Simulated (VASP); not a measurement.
# Au (P-1) in VASP: single point with PBEsol

Aim: the single point of Au with PBEsol.

All numbers are computed with VASP 6.6.1; they aren't measurements. Logs are shortened: lines on timing, memory, paths and dates and some standing lists are left out, and cuts for length are marked.

## (1) The cell of the first run

The typed cell holds 2 atoms: a = 2.901 Å, b = 2.899 Å, c = 4.970 Å, α = 73.01°, β = 106.95°, γ = 120.07°.

## (2) Single point, PBEsol

Contents of INCAR:

```
SYSTEM = Au
PREC = Accurate ; ENCUT = 520
EDIFF = 1E-6 ; ISMEAR = 0
SIGMA = 0.15 ; LREAL = .FALSE.
LASPH = .TRUE. ; NELM = 60
ALGO = Fast ; ISIF = 2
LWAVE = .FALSE. ; LCHARG = .FALSE.
GGA = PS ; NBANDS = 18
```

Contents of KPOINTS:

```
regular mesh
0
G
  12 12 8
  0 0 0
```

Contents of POSCAR:

```
Au
1.0
   -2.0706177952      1.4312832587      1.4412878776
    2.0591984388     -1.4304841003      1.4554926665
    4.0418710548      2.8923164557      0.0178370191
Au
2
Direct
    0.0000034106      0.0000038544      0.0000006574
    0.4999965894      0.4999961456      0.4999993426
```

Potentials or basis: VASP PAW PBE potentials, release 64 (Au).

Run with:

```bash
$ cat potpaw_PBE.64/Au/POTCAR > POTCAR
$ mpirun -np 1 vasp_std > vasp.out
```

OUTCAR:

```text
SYSTEM = Au
   PREC = Accurate
   ENCUT = 520
   EDIFF = 1E-6
   ISMEAR = 0
   LREAL = .FALSE.
   LASPH = .TRUE.
   NELM = 60
   ISIF = 2
   GGA = PS

 ion  position               nearest neighbor table
   1  0.000  0.000  0.000-   2 2.88   2 2.88   2 2.88   2 2.88   2 2.88   2 2.88
   2  0.500  0.500  0.500-   1 2.88   1 2.88   1 2.88   1 2.88   1 2.88   1 2.88

  LATTYP: Found a triclinic cell.
 ALAT       =     2.8991450246
 B/A-ratio  =     0.9991922231
 C/A-ratio  =     1.7143552212
 COS(alpha) =     0.0005435482
 COS(beta)  =     0.2922823959
 COS(gamma) =     0.4991020390

  Lattice vectors:

 A1 = (  -2.0591984388,   1.4304841003,  -1.4554926665)
 A2 = (   0.0114193564,  -0.0007991584,  -2.8967805441)
 A3 = (  -4.0418710548,  -2.8923164557,  -0.0178370191)

Analysis of symmetry for initial positions (statically):
=====================================================================
 Subroutine PRICEL returns:
 Original cell was already a primitive cell.

 Routine SETGRP: Setting up the symmetry group for a
 triclinic supercell.

 Subroutine GETGRP returns: Found  2 space group operations
 (whereof  1 operations were pure point group operations)
 out of a pool of  2 trial point group operations.

The static configuration has the point symmetry C_1 .
 The point group associated with its full space group is S_2 .

Analysis of symmetry for dynamics (positions and initial velocities):
=====================================================================
 Subroutine PRICEL returns:
 Original cell was already a primitive cell.

 Routine SETGRP: Setting up the symmetry group for a
 triclinic supercell.

 Subroutine GETGRP returns: Found  2 space group operations
 (whereof  1 operations were pure point group operations)
 out of a pool of  2 trial point group operations.

The dynamic configuration has the point symmetry C_1 .
 The point group associated with its full space group is S_2 .

 Subroutine INISYM returns: Found  2 space group operations
 (whereof  1 operations are pure point group operations),
 and found     1 'primitive' translations

----------------------------------------------------------------------------------------

                                     Primitive cell

  volume of cell :      34.0545

  direct lattice vectors                    reciprocal lattice vectors
    -2.070617795  1.431283259  1.441287878    -0.124367015  0.171671220  0.344673199
     2.059198439 -1.430484100  1.455492667     0.121661644 -0.172148387  0.345737917
     4.041871055  2.892316456  0.017837019     0.121715407  0.175649634  0.000431355

  length of vectors
     2.900575903  2.899145025  4.970164410     0.404645247  0.404933735  0.213699837

  position of ions in fractional coordinates (direct lattice)
     0.000003411  0.000003854  0.000000657
     0.499996589  0.499996146  0.499999343

  ion indices of the primitive-cell ions
   primitive index   ion index
                 1           1
                 2           2

----------------------------------------------------------------------------------------

 KPOINTS: regular mesh

Automatic generation of k-mesh.
 Grid dimensions read from file:
 generate k-points for:   12   12    8

 Generating k-lattice:

  Cartesian coordinates                     Fractional coordinates (reciprocal lattice)
    -0.010363918  0.014305935  0.028722767     0.083333333  0.000000000 -0.000000000
     0.010138470 -0.014345699  0.028811493     0.000000000  0.083333333  0.000000000
     0.015214426  0.021956204  0.000053919    -0.000000000  0.000000000  0.125000000

  Length of vectors
     0.033720437  0.033744478  0.026712480

  Shift w.r.t. Gamma in fractional coordinates (k-lattice)
     0.000000000  0.000000000  0.000000000

 Subroutine IBZKPT returns following result:
 ===========================================

 Found    580 irreducible k-points:

 Following reciprocal coordinates:
            Coordinates               Weight
  0.000000  0.000000  0.000000      1.000000
  0.083333 -0.000000 -0.000000      2.000000
  0.166667  0.000000 -0.000000      2.000000
  0.250000  0.000000  0.000000      2.000000
  0.333333  0.000000 -0.000000      2.000000
  0.416667  0.000000 -0.000000      2.000000
[... 16 lines left out ...]
  0.250000  0.166667 -0.000000      2.000000
  0.333333  0.166667 -0.000000      2.000000
 [... further k-points ...]
   k-points           NKPTS =    580   k-points in BZ     NKDIM =    580   number of bands    NBANDS=     18
   number of dos      NEDOS =    301   number of ions     NIONS =      2
   total plane-waves  NPLWV =  23040
   dimension x,y,z NGX =    24 NGY =   24 NGZ =   40
   dimension x,y,z NGXF=    48 NGYF=   48 NGZF=   80
   ions per type =               2
   NGX,Y,Z   is equivalent  to a cutoff of  13.76, 13.76, 13.38 a.u.
   NGXF,Y,Z  is equivalent  to a cutoff of  27.51, 27.52, 26.76 a.u.
 SYSTEM =  Au
   PREC   = accura    normal or accurate (medium, high low for compatibility)
   ISTART =      0    job   : 0-new  1-cont  2-samecut
   ICHARG =      2    charge: 1-file 2-atom 10-const
   ISPIN  =      1    spin polarized calculation?
   LNONCOLLINEAR =      F non collinear calculations
   LSORBIT =      F    spin-orbit coupling
   LASPH  =      T    aspherical Exc in radial PAW
   ENCUT  =  520.0 eV  38.22 Ry    6.18 a.u.   5.39  5.39  9.24*2*pi/ulx,y,z
   NELM   =     60;   NELMIN=  2; NELMDL= -5     # of ELM steps
   EDIFF  = 0.1E-05   stopping-criterion for ELM
   LREAL  =      F    real-space projection
   EDIFFG = 0.1E-04   stopping-criterion for IOM
   NSW    =      0    number of steps for IOM
   IBRION =     -1    ionic relax: 0-MD 1-quasi-New 2-CG
   NFREE  =      0    steps in history (QN), initial steepest desc. (CG)
   ISIF   =      2    stress and relaxation
   ISYM   =      2    0-nonsym 1-usesym 2-fastsym
   POTIM  = 0.5000    time-step for ionic-motion
   TEBEG  =    0.0;   TEEND  =   0.0 temperature during run
   PSTRESS=    0.0 pullay stress
   NELECT =      22.0000    total number of electrons
   NUPDOWN=      -1.0000    fix difference up-down
   EMIN   =  10.00;   EMAX   =-10.00  energy-range for DOS
   EFERMI =   0.00;   METHOD = LEGACY
   ISMEAR =     0;   SIGMA  =   0.15  broadening in eV -4-tet -1-fermi 0-gaus
   EFERMI_NEDOS =   21; number of points for ismear=-14 and -15
   IALGO  =     68    algorithm
   IMIX   =      4    mixing-type and parameters
     AMIX     =   0.40;   BMIX     =  1.00
     AMIX_MAG =   1.60;   BMIX_MAG =  1.00
  volume/ion in A,a.u.               =      17.03       114.91
  Fermi-wavevector in a.u.,A,eV,Ry     =   1.415220  2.674379 27.250411  2.002849
  Thomas-Fermi vector in A             =   2.536681
   LORBIT       =      0    0 simple, 1 ext, 2 COOP (PROOUT), +10 PAW based schemes
   GGA     = PS    functional components
   LHFCALC =     F    Hartree Fock is set to
   AEXX    =    0.0000 exact exchange contribution
   IVDW    =     0    specifies the selected vdW correction
   LEPSILON=     F    determine dielectric tensor
   LRPA    =     F    only Hartree local field effects (RPA)
 non-spin polarized calculation
 RMM-DIIS sequential band-by-band and
 Gauss-broadening in eV      SIGMA  =   0.15
  energy-cutoff  :      520.00
  volume of cell :       34.05
 maximum number of plane-waves:       952
 NGX is ok and might be reduce to    24
   NGX = 11   NGY = 11   NGZ = 19

 number of electron      21.9999999 magnetization

 Free energy of the ion-electron system (eV)
  ---------------------------------------------------
  ext. energy  EPLUGINS =         0.00000000
  ---------------------------------------------------
  free energy    TOTEN  =        -7.84485359 eV

  energy without entropy =       -7.83822981  energy(sigma->0) =       -7.84154170

 E-fermi :   9.2507     XC(G=0): -12.8897

 val. band max:        9.2430353607   @ k =  -0.1667   0.3333   0.5000
 cond. band min:       9.2557499596   @ k =   0.5000   0.4167   0.3750
 fundamental gap:      0.0127145989
 Fermi energy:         9.2507314683

 k-point     1 :       0.0000    0.0000    0.0000
  band No.  band energies     occupation
      1      -0.6377      2.00000
      2       1.9826      2.00000
      3       4.5539      2.00000
      4       4.5652      2.00000
      5       4.5729      2.00000
      6       4.5777      2.00000
[... 10 lines left out ...]
     17      26.2288      0.00000
     18      27.6460      0.00000

 k-point     2 :       0.0833   -0.0000   -0.0000
  band No.  band energies     occupation
      1      -0.4178      2.00000
      2       2.1582      2.00000
      3       4.4555      2.00000
      4       4.4824      2.00000
      5       4.6584      2.00000
      6       4.6944      2.00000
[... 10 lines left out ...]
     17      25.9901      0.00000
     18      26.6313      0.00000

 k-point     3 :       0.1667    0.0000   -0.0000
  band No.  band energies     occupation
      1       0.2133      2.00000
      2       2.6268      2.00000
      3       4.1977      2.00000
      4       4.2451      2.00000
      5       4.8832      2.00000
      6       4.9743      2.00000
[... 10 lines left out ...]
     17      25.0340      0.00000
     18      25.3595      0.00000

 k-point     4 :       0.2500    0.0000    0.0000
  band No.  band energies     occupation
      1       1.1480      2.00000
      2       3.1173      2.00000
      3       3.9668      2.00000
      4       4.0086      2.00000
      5       4.8753      2.00000
      6       5.0199      2.00000
[... 375 lines left out ...]
      4       4.0234      2.00000
      5       4.5619      2.00000
      6       4.8377      2.00000
[... 10 lines left out ...]
     17      23.1411      0.00000
     18      27.5058      0.00000

 k-point    23 :       0.2500    0.1667   -0.0000
  band No.  band energies     occupation
      1       2.4846      2.00000
      2       3.3676      2.00000
      3       3.8453      2.00000
      4       3.9761      2.00000
      5       4.4029      2.00000
      6       4.5870      2.00000
[... 10 lines left out ...]
     17      21.6237      0.00000
     18      26.0557      0.00000

 k-point    24 :       0.3333    0.1667   -0.0000
  band No.  band energies     occupation
      1       3.0613      2.00000
      2       3.2715      2.00000
      3       3.6876      2.00000
      4       4.1425      2.00000
      5       4.2432      2.00000
      6       4.5844      2.00000
[... 10 lines left out ...]
     17      20.4204      0.00000
     18      24.5658      0.00000

 [... further k-points ...]
[... 5 lines left out ...]
  --------------------------------------------------------------------------------------
  -------------------------------------------------------------------------------------
  Total       -0.0425036     -0.0546461     -0.0426840     -0.0054379     -0.0029606     -0.0011314
  in kB       -1.9996826     -2.5709577     -2.0081710     -0.2558386     -0.1392871     -0.0532312
  external PRESSURE =      -2.1929371 kB  Pullay stress =       0.0000000 kB

 VOLUME and BASIS-vectors are now :
 -----------------------------------------------------------------------------
  energy-cutoff  :      520.00
  volume of cell :       34.05
      direct lattice vectors                 reciprocal lattice vectors
    -2.070617795  1.431283259  1.441287878    -0.124367015  0.171671220  0.344673199
     2.059198439 -1.430484100  1.455492667     0.121661644 -0.172148387  0.345737917
     4.041871055  2.892316456  0.017837019     0.121715407  0.175649634  0.000431355

 POSITION                                       TOTAL-FORCE (eV/Angst)
 -----------------------------------------------------------------------------------
      0.00000      0.00000      0.00001        -0.000036     -0.000041     -0.000031
      2.01522      1.44656      1.45730         0.000036      0.000041      0.000031
 -----------------------------------------------------------------------------------
    total drift:                                0.000000      0.000000      0.000000

  FREE ENERGIE OF THE ION-ELECTRON SYSTEM (eV)
  ---------------------------------------------------
  free  energy   TOTEN  =        -7.8448535878 eV

  energy  without entropy=       -7.8382298142  energy(sigma->0) =       -7.84154170
```

Wall time 2.5 min (1 thread of Intel Xeon Platinum 8488C (Sapphire Rapids), shared host); peak memory 0.39 GiB.

What came out:

```yaml
Free_energy: -7.8449 eV
Pressure: -0.2 GPa
Band_gap_on_the_k_mesh: zero (band 11 reaches 12.03 eV, above the bottom of band 12 at 6.27 eV)
```

Levels at points of the mesh, in eV from the Fermi level:
```tsv
k point	band 7	band 8	band 9	band 10	band 11	band 12	band 13	band 14	band 15	band 16
(0.00, 0.00, 0.00)	-4.57	-3.11	-3.10	-1.89	-1.88	-0.90	3.25	13.89	14.54	16.94
(0.50, 0.00, 0.00)	-3.48	-3.48	-1.85	-1.85	1.01	1.01	5.46	5.46	11.64	11.64
(0.00, 0.50, 0.00)	-3.49	-3.49	-1.85	-1.85	1.01	1.01	5.46	5.46	11.67	11.67
(0.50, 0.50, 0.00)	-1.95	-1.88	-1.59	-1.58	-1.02	0.99	3.04	5.78	9.88	10.13
(0.00, 0.00, 0.50)	-4.34	-4.34	-2.98	-2.98	-2.98	-2.98	11.42	11.42	15.60	15.60
(0.50, 0.00, 0.50)	-1.95	-1.88	-1.59	-1.58	-1.01	0.99	3.06	5.79	9.86	10.15
(0.00, 0.50, 0.50)	-1.94	-1.88	-1.59	-1.58	-1.01	1.01	3.06	5.81	9.84	10.13
(0.50, 0.50, 0.50)	-3.48	-3.48	-1.85	-1.85	1.00	1.00	5.45	5.45	11.64	11.64
```

Caveat: the cell differs from its parent crystal (all atoms moved at random, sigma 0.4 Å a component, cell strained at random, sigma 0.1, then relaxed in part); the PAW data sets were made with another functional, which shifts forces and pressure a little; spin-orbit coupling is left out, which moves the levels of the heavy elements.
